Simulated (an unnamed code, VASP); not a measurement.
# BP: VASP beside the unnamed code

One calculation is typed for both programs; each brings its own data sets. How far apart do they land? The cell is taken from a series of runs on this material, whose earlier steps may have relaxed, scaled, displaced or heated it; both programs get it as it stands.

Program: the unnamed code. Level of theory: plane waves, with VASP 6.6.1 beside it; PBEsol. Results are calculated unless marked as measured.

## Step 1: Set-up

It takes space group F-43m (No. 216, cubic). Conventional cell: a = 4.520 Å, b = 4.520 Å, c = 4.520 Å, α = 90.00°, β = 90.00°, γ = 90.00°. Nearest to B lie 4 P at 1.96 Å. Nearest to P lie 4 B at 1.96 Å. Farther neighbours are not listed.

Structure file:

```cif
data_structure
_symmetry_space_group_name_H-M 'F-43m'
_symmetry_Int_Tables_number 216
_cell_length_a 4.5203
_cell_length_b 4.5203
_cell_length_c 4.5203
_cell_angle_alpha 90.000
_cell_angle_beta 90.000
_cell_angle_gamma 90.000
_cell_volume 92.36
loop_
_atom_site_label
_atom_site_type_symbol
_atom_site_symmetry_multiplicity
_atom_site_Wyckoff_symbol
_atom_site_fract_x
_atom_site_fract_y
_atom_site_fract_z
_atom_site_occupancy
B1 B 4 a 0.00000 0.00000 0.00000 1
P1 P 4 d 0.25000 0.25000 0.75000 1
```

## Step 2: VASP: dielectric response, PBEsol

The response to a field tests empty states and converges slowly with the mesh.

Lines of VASP's logs that name or quote its potential files are left out.

The input, INCAR:

```
SYSTEM = BP
PREC = Accurate
ENCUT = 420
EDIFF = 1E-08
NELM = 120
ISMEAR = 0
SIGMA = 0.01
LREAL = .FALSE.
ALGO = Normal
GGA = PS
NBANDS = 10
LORBIT = 11
LWAVE = .FALSE.
LCHARG = .FALSE.
ISIF = 2
LEPSILON = .TRUE.
LASPH = .TRUE.
GGA_COMPAT = .FALSE.
EFERMI = MIDGAP
```

The input, POSCAR:

```
BP
1.0
    0.0000000000      2.2601344618      2.2601344618
    2.2601344618      0.0000000000      2.2601344618
    2.2601344618      2.2601344618      0.0000000000
B P
1 1
Direct
    0.0000000000      0.0000000000      0.0000000000
    0.2500000000      0.2500000000      0.2500000000
```

The input, KPOINTS:

```
Automatic mesh
0
Gamma
9 9 9
0 0 0
```

Potentials, in the order of the species: B and P (PBE family, release 64).

On the command line:

```
> mpirun -np 1 vasp_std
```

Numbers of over 12 decimals in the logs are rounded to 6 here.

The log of the run:

```text
[banner, memory and clock lines left out]
running    1 mpi-ranks, on    1 nodes
 distrk:  each k-point on    1 cores,    1 groups
 distr:  one band on    1 cores,    1 groups

 POSCAR found type information on POSCAR B P
 POSCAR found :  2 types and       2 ions
|                                                                             |
|               ----> ADVICE to this user running VASP <----                  |
|                                                                             |
|     You enforced a specific xc type in the INCAR file but a different       |
|     [... a line on the potential file left out ...]
|     I HOPE YOU KNOW WHAT YOU ARE DOING!                                     |
|                                                                             |

 LDA part: xc-table for (Slater+PW92), standard interpolation
 POSCAR, INCAR and KPOINTS ok, starting setup
 FFT: planning ... GRIDC
 FFT: planning ... GRID_SOFT
 FFT: planning ... GRID
 WAVECAR not read
 entering main loop
       N       E                     dE             d eps       ncg     rms          rms(c)
DAV:   1     0.545380236094E+01    0.54538E+01   -0.37834E+03   716   0.622E+02
DAV:   2    -0.139690319411E+02   -0.19423E+02   -0.18497E+02   976   0.103E+02
DAV:   3    -0.144043056571E+02   -0.43527E+00   -0.43470E+00   824   0.141E+01
DAV:   4    -0.144060642020E+02   -0.17585E-02   -0.17583E-02   846   0.106E+00
DAV:   5    -0.144060736109E+02   -0.94089E-05   -0.94088E-05   854   0.711E-02    0.714E+00
DAV:   6    -0.137844926905E+02    0.62158E+00   -0.13791E+00   772   0.539E+00    0.383E+00
DAV:   7    -0.136819455693E+02    0.10255E+00   -0.25683E-01   892   0.266E+00    0.122E+00
DAV:   8    -0.136723910670E+02    0.95545E-02   -0.27862E-02   826   0.958E-01    0.181E-01
DAV:   9    -0.136725165292E+02   -0.12546E-03   -0.65427E-04   796   0.188E-01    0.104E-01
DAV:  10    -0.136725767081E+02   -0.60179E-04   -0.12140E-04   822   0.695E-02    0.226E-02
DAV:  11    -0.136725803463E+02   -0.36382E-05   -0.45928E-06   932   0.141E-02    0.250E-02
DAV:  12    -0.136725807047E+02   -0.35841E-06   -0.18463E-06   816   0.666E-03    0.694E-03
DAV:  13    -0.136725806943E+02    0.10430E-07   -0.44502E-08   830   0.155E-03    0.442E-03
DAV:  14    -0.136725807091E+02   -0.14811E-07   -0.14341E-08   418   0.593E-04    0.186E-04
DAV:  15    -0.136725807044E+02    0.46879E-08   -0.78924E-10   380   0.244E-04
   1 F= -.13672581E+02 E0= -.13672581E+02  d E =0.000000E+00
 Linear response reoptimize wavefunctions to high precision
DAV:   1    -0.136725807049E+02   -0.52592E-09   -0.12085E-10   438   0.579E-05
DAV:   2    -0.136725807049E+02    0.84128E-11   -0.49519E-12   378   0.168E-05
 Linear response G [H, r] |phi>, progress :
  Direction:   1
       N       E                     dE             d eps       ncg     rms
RMM:   1    -0.455491030731E+02   -0.45549E+02   -0.98285E+01  1743   0.443E+01
RMM:   2    -0.333964351530E+02    0.12153E+02   -0.27710E+00  1135   0.110E+01
RMM:   3    -0.333816953269E+02    0.14740E-01   -0.40254E-02  1195   0.116E+00
RMM:   4    -0.333810591748E+02    0.63615E-03   -0.59805E-04  1234   0.139E-01
RMM:   5    -0.333810406935E+02    0.18481E-04   -0.47705E-05  1221   0.179E-02
RMM:   6    -0.333810373757E+02    0.33178E-05   -0.51926E-06  1261   0.263E-03
RMM:   7    -0.333810368505E+02    0.52520E-06    0.48437E-07  1197   0.450E-04
RMM:   8    -0.333810366332E+02    0.21733E-06    0.35675E-06  1007   0.125E-04
RMM:   9    -0.333810367525E+02   -0.11932E-06   -0.12435E-05   837   0.907E-05
RMM:  10    -0.333810364733E+02    0.27925E-06   -0.15959E-05   768   0.897E-05
RMM:  11    -0.333810364156E+02    0.57648E-07   -0.15870E-06   655   0.906E-05
RMM:  12    -0.333810363800E+02    0.35594E-07   -0.50919E-06   550   0.901E-05
 Linear response G [H, r] |phi>, progress :
  Direction:   2
       N       E                     dE             d eps       ncg     rms
RMM:   1    -0.418818141965E+02   -0.41882E+02   -0.94868E+01  1745   0.422E+01
RMM:   2    -0.340702974073E+02    0.78115E+01   -0.17896E+00  1130   0.953E+00
RMM:   3    -0.340775331066E+02   -0.72357E-02   -0.23604E-02  1198   0.958E-01
RMM:   4    -0.340773289546E+02    0.20415E-03   -0.52312E-04  1234   0.119E-01
RMM:   5    -0.340773080436E+02    0.20911E-04   -0.50108E-05  1232   0.153E-02
RMM:   6    -0.340773044815E+02    0.35621E-05   -0.79483E-06  1268   0.226E-03
RMM:   7    -0.340773039345E+02    0.54700E-06   -0.27433E-06  1201   0.366E-04
RMM:   8    -0.340773039776E+02   -0.43110E-07   -0.53024E-06  1011   0.939E-05
RMM:   9    -0.340773040800E+02   -0.10240E-06    0.23406E-06   855   0.662E-05
RMM:  10    -0.340773041086E+02   -0.28621E-07    0.82189E-06   813   0.661E-05
RMM:  11    -0.340773040944E+02    0.14207E-07    0.87105E-06   664   0.663E-05
RMM:  12    -0.340773041011E+02   -0.66835E-08    0.81470E-06   539   0.664E-05
 Linear response G [H, r] |phi>, progress :
  Direction:   3
       N       E                     dE             d eps       ncg     rms
RMM:   1    -0.246211921633E+02   -0.24621E+02    0.68715E+01  1669   0.411E+01
RMM:   2    -0.202499774483E+02    0.43712E+01   -0.22671E+00  1110   0.971E+00
RMM:   3    -0.202255618975E+02    0.24416E-01   -0.38742E-02  1176   0.106E+00
RMM:   4    -0.202249521454E+02    0.60975E-03   -0.37503E-04  1212   0.132E-01
[...]
RMM:   9    -0.202249527883E+02    0.19777E-07   -0.47800E-08   845   0.676E-05
RMM:  10    -0.202249527903E+02   -0.20106E-08    0.60099E-06   712   0.662E-05
RMM:  11    -0.202249527903E+02   -0.64148E-10    0.61506E-06   579   0.664E-05
RMM:  12    -0.202249527899E+02    0.46969E-09    0.33286E-06   519   0.663E-05
 Linear response to external field (no local field effect), progress :
  Direction:   1
       N       E                     dE             d eps       ncg     rms          rms(c)
RMM:   1    -0.687937122101E+00   -0.68794E+00   -0.31743E+00  1565   0.328E+00
RMM:   2    -0.714195617080E+00   -0.26258E-01   -0.66720E-03  1137   0.482E-01
RMM:   3    -0.714242326742E+00   -0.46710E-04   -0.48231E-05  1170   0.385E-02
RMM:   4    -0.714242699248E+00   -0.37251E-06   -0.52675E-07  1187   0.415E-03
RMM:   5    -0.714242700111E+00   -0.86241E-09   -0.96217E-09  1171   0.429E-04
 change of polarisation eV/A/(eV/A) component  1 :     1.428     0.779     0.157
 dielectric tensor                  component  1 :    12.195     6.105     1.232
 Linear response to external field (no local field effect), progress :
  Direction:   2
       N       E                     dE             d eps       ncg     rms          rms(c)
RMM:   1    -0.683571536648E+00   -0.68357E+00   -0.31210E+00  1579   0.328E+00
RMM:   2    -0.709140061128E+00   -0.25569E-01   -0.66624E-03  1144   0.473E-01
RMM:   3    -0.709191253724E+00   -0.51193E-04   -0.48853E-05  1180   0.380E-02
RMM:   4    -0.709191657538E+00   -0.40381E-06   -0.58329E-07  1192   0.406E-03
RMM:   5    -0.709191659462E+00   -0.19239E-08   -0.11054E-08  1172   0.420E-04
 change of polarisation eV/A/(eV/A) component  2 :     0.779     1.418    -0.181
 dielectric tensor                  component  2 :     6.104    12.115    -1.417
 Linear response to external field (no local field effect), progress :
  Direction:   3
       N       E                     dE             d eps       ncg     rms          rms(c)
RMM:   1    -0.275338700514E+00   -0.27534E+00   -0.11924E+00  1549   0.229E+00
RMM:   2    -0.284884657064E+00   -0.95460E-02   -0.27568E-03  1129   0.340E-01
RMM:   3    -0.284913881766E+00   -0.29225E-04   -0.23471E-05  1158   0.297E-02
RMM:   4    -0.284914084609E+00   -0.20284E-06   -0.34486E-07  1179   0.331E-03
RMM:   5    -0.284914085665E+00   -0.10557E-08   -0.98952E-09  1144   0.374E-04
 change of polarisation eV/A/(eV/A) component  3 :     0.158    -0.181     0.570
 dielectric tensor                  component  3 :     1.234    -1.418     5.466
 Linear response to external field, progress :
  Direction:   1
       N       E                     dE             d eps       ncg     rms          rms(c)
RMM:   1    -0.548972248437E+00   -0.54897E+00   -0.24961E+00  5640   0.295E+00
RMM:   2    -0.569410255407E+00   -0.20438E-01   -0.53029E-03  4055   0.431E-01    0.122E+00
RMM:   3    -0.555377135561E+00    0.14033E-01   -0.69941E-03  4136   0.482E-01    0.692E-01
RMM:   4    -0.571434478392E+00   -0.16057E-01   -0.67540E-03  4106   0.486E-01    0.125E-01
RMM:   5    -0.576950867754E+00   -0.55164E-02   -0.15933E-04  4153   0.870E-02    0.156E-02
RMM:   6    -0.576991256954E+00   -0.40389E-04   -0.18472E-06  4306   0.105E-02    0.824E-03
RMM:   7    -0.577103568619E+00   -0.11231E-03   -0.45303E-07  4238   0.541E-03    0.412E-04
RMM:   8    -0.577108416105E+00   -0.48475E-05   -0.15303E-09  4471   0.463E-04    0.260E-04
RMM:   9    -0.577110437976E+00   -0.20219E-05   -0.27364E-09  4387   0.311E-04    0.439E-05
RMM:  10    -0.577110561997E+00   -0.12402E-06    0.21163E-09  2919   0.365E-05    0.165E-05
RMM:  11    -0.577110635820E+00   -0.73823E-07   -0.33925E-09  2434   0.461E-05    0.227E-06
 change of polarisation eV/A/(eV/A) component  1 :     1.087     0.317     0.194
 dielectric tensor                  component  1 :     9.515     2.487     1.522
 Linear response to external field, progress :
  Direction:   2
       N       E                     dE             d eps       ncg     rms          rms(c)
RMM:   1    -0.548971902596E+00   -0.54897E+00   -0.24961E+00  5641   0.295E+00
RMM:   2    -0.569406295940E+00   -0.20434E-01   -0.53890E-03  4055   0.431E-01    0.122E+00
RMM:   3    -0.555376623360E+00    0.14030E-01   -0.70118E-03  4137   0.482E-01    0.692E-01
RMM:   4    -0.571432759890E+00   -0.16056E-01   -0.67619E-03  4106   0.487E-01    0.125E-01
RMM:   5    -0.576950087207E+00   -0.55173E-02   -0.15945E-04  4154   0.870E-02    0.156E-02
RMM:   6    -0.576991330555E+00   -0.41243E-04   -0.18729E-06  4305   0.105E-02    0.823E-03
RMM:   7    -0.577103433528E+00   -0.11210E-03   -0.45173E-07  4234   0.540E-03    0.412E-04
RMM:   8    -0.577108309142E+00   -0.48756E-05   -0.22339E-09  4484   0.464E-04    0.259E-04
RMM:   9    -0.577110320827E+00   -0.20117E-05   -0.22082E-09  4378   0.309E-04    0.438E-05
RMM:  10    -0.577110444995E+00   -0.12417E-06    0.20037E-09  2906   0.364E-05    0.164E-05
RMM:  11    -0.577110517569E+00   -0.72574E-07    0.68374E-10  2428   0.460E-05    0.230E-06
 change of polarisation eV/A/(eV/A) component  2 :     0.294     1.087     0.169
 dielectric tensor                  component  2 :     2.306     9.515     1.325
 Linear response to external field, progress :
  Direction:   3
       N       E                     dE             d eps       ncg     rms          rms(c)
RMM:   1    -0.548939112839E+00   -0.54894E+00   -0.24958E+00  5642   0.295E+00
RMM:   2    -0.569405853081E+00   -0.20467E-01   -0.54060E-03  4055   0.431E-01    0.122E+00
RMM:   3    -0.555376615446E+00    0.14029E-01   -0.70123E-03  4137   0.482E-01    0.692E-01
RMM:   4    -0.571432736683E+00   -0.16056E-01   -0.67619E-03  4106   0.487E-01    0.125E-01
RMM:   5    -0.576949972894E+00   -0.55172E-02   -0.15945E-04  4155   0.870E-02    0.156E-02
RMM:   6    -0.576991360972E+00   -0.41388E-04   -0.18743E-06  4307   0.105E-02    0.823E-03
RMM:   7    -0.577103430050E+00   -0.11207E-03   -0.45255E-07  4232   0.540E-03    0.411E-04
RMM:   8    -0.577108311170E+00   -0.48811E-05   -0.31032E-09  4485   0.464E-04    0.259E-04
RMM:   9    -0.577110322061E+00   -0.20109E-05   -0.28785E-09  4385   0.309E-04    0.438E-05
RMM:  10    -0.577110446577E+00   -0.12452E-06    0.24459E-09  2889   0.364E-05    0.164E-05
RMM:  11    -0.577110518615E+00   -0.72039E-07   -0.66314E-10  2446   0.461E-05    0.229E-06
 change of polarisation eV/A/(eV/A) component  3 :     0.228     0.283     1.087
 dielectric tensor                  component  3 :     1.788     2.221     9.515
 Born effective charges drift removed
```

From OUTCAR (step 2):

```text
ion  position               nearest neighbor table
   1  0.000  0.000  0.000-   2 1.96   2 1.96   2 1.96   2 1.96
   2  0.250  0.250  0.250-   1 1.96   1 1.96   1 1.96   1 1.96

  LATTYP: Found a face centered cubic cell.
 ALAT       =     4.5202689236

 Subroutine GETGRP returns: Found 24 space group operations
 (whereof 24 operations were pure point group operations)

The static configuration has the point symmetry T_d .

 Found     35 irreducible k-points:

   k-points           NKPTS =     35   k-points in BZ     NKDIM =     35   number of bands    NBANDS=     10

   dimension x,y,z NGX =    24 NGY =   24 NGZ =   24
   dimension x,y,z NGXF=    48 NGYF=   48 NGZF=   48

   ENCUT  =  420.0 eV  30.87 Ry    5.56 a.u.   5.34  5.34  5.34*2*pi/ulx,y,z

   NELECT =       8.0000    total number of electrons

 k-points in reciprocal lattice and weights: Automatic mesh
   0.00000000  0.00000000  0.00000000       0.001
   0.11111111  0.00000000  0.00000000       0.011
   0.22222222  0.00000000  0.00000000       0.011
   0.33333333  0.00000000  0.00000000       0.011
   0.44444444  0.00000000  0.00000000       0.011
   0.11111111  0.11111111  0.00000000       0.008
   0.22222222  0.11111111  0.00000000       0.033
   0.33333333  0.11111111  0.00000000       0.033
   0.44444444  0.11111111  0.00000000       0.033
[...]
-0.33333333  0.44444444  0.11111111       0.033
  -0.33333333  0.44444444  0.22222222       0.033

 average (electrostatic) potential at core
       1 -24.7090       2 -81.0372

  Total        0.0200857      0.0200857      0.0200857      0.0000000      0.0000000      0.0000000
  in kB        1.3936832      1.3936832      1.3936832      0.0000000      0.0000000      0.0000000
  external PRESSURE =       1.3936832 kB  Pullay stress =       0.0000000 kB

  energy-cutoff  :      420.00
  volume of cell :       23.09
      direct lattice vectors                 reciprocal lattice vectors
     0.000000000  2.260134462  2.260134462    -0.221225776  0.221225776  0.221225776
     2.260134462  0.000000000  2.260134462     0.221225776 -0.221225776  0.221225776
     2.260134462  2.260134462  0.000000000     0.221225776  0.221225776 -0.221225776

 POSITION                                       TOTAL-FORCE (eV/Angst)
 -----------------------------------------------------------------------------------
      0.00000      0.00000      0.00000        -0.000000     -0.000000     -0.000000
      1.13007      1.13007      1.13007         0.000000      0.000000      0.000000
 -----------------------------------------------------------------------------------
    total drift:                                0.000000      0.000000      0.000000

 MACROSCOPIC STATIC DIELECTRIC TENSOR (including local field effects in DFT)
 ------------------------------------------------------
           9.514812     0.000000     0.000000
           0.000000     9.514812    -0.000000
           0.000000     0.000000     9.514812
 ------------------------------------------------------

 PIEZOELECTRIC TENSOR (including local field effects)  for field in x, y, z        (C/m^2)
          XX          YY          ZZ          XY          YZ          ZX
  --------------------------------------------------------------------------------
  x     0.00000     0.00000     0.00000     0.00000     0.13420     0.00000
  y     0.00000    -0.00000     0.00000     0.00000     0.00000     0.13420
  z     0.00000    -0.00000     0.00000     0.13420     0.00000     0.00000

 BORN EFFECTIVE CHARGES (including local field effects) (in |e|, cummulative output)
 ---------------------------------------------------------------------------------
 ion    1
    1    -0.54164     0.00000    -0.00000
    2    -0.00000    -0.54164    -0.00000
    3     0.00000    -0.00000    -0.54164
 ion    2
    1     0.54164    -0.00000     0.00000
    2     0.00000     0.54164     0.00000
    3     0.00000     0.00000     0.54164
```

(Part 1 of 2 ends here.)

[Lines on the potential files, build, host, timing and source positions are cut from VASP's logs without a mark.]

[Logs are printed without paths, hosts, clocks, repeated set-up lines and the standing remarks that a program may print on its own settings, such as how far it seeks lower states.]

[Hosts, paths, dates, database ids (printed as entryN), source tags and the programs' standing remarks are cut or masked in the printed files.]

[VASP runs that did not converge can be left out without a line of their own.]
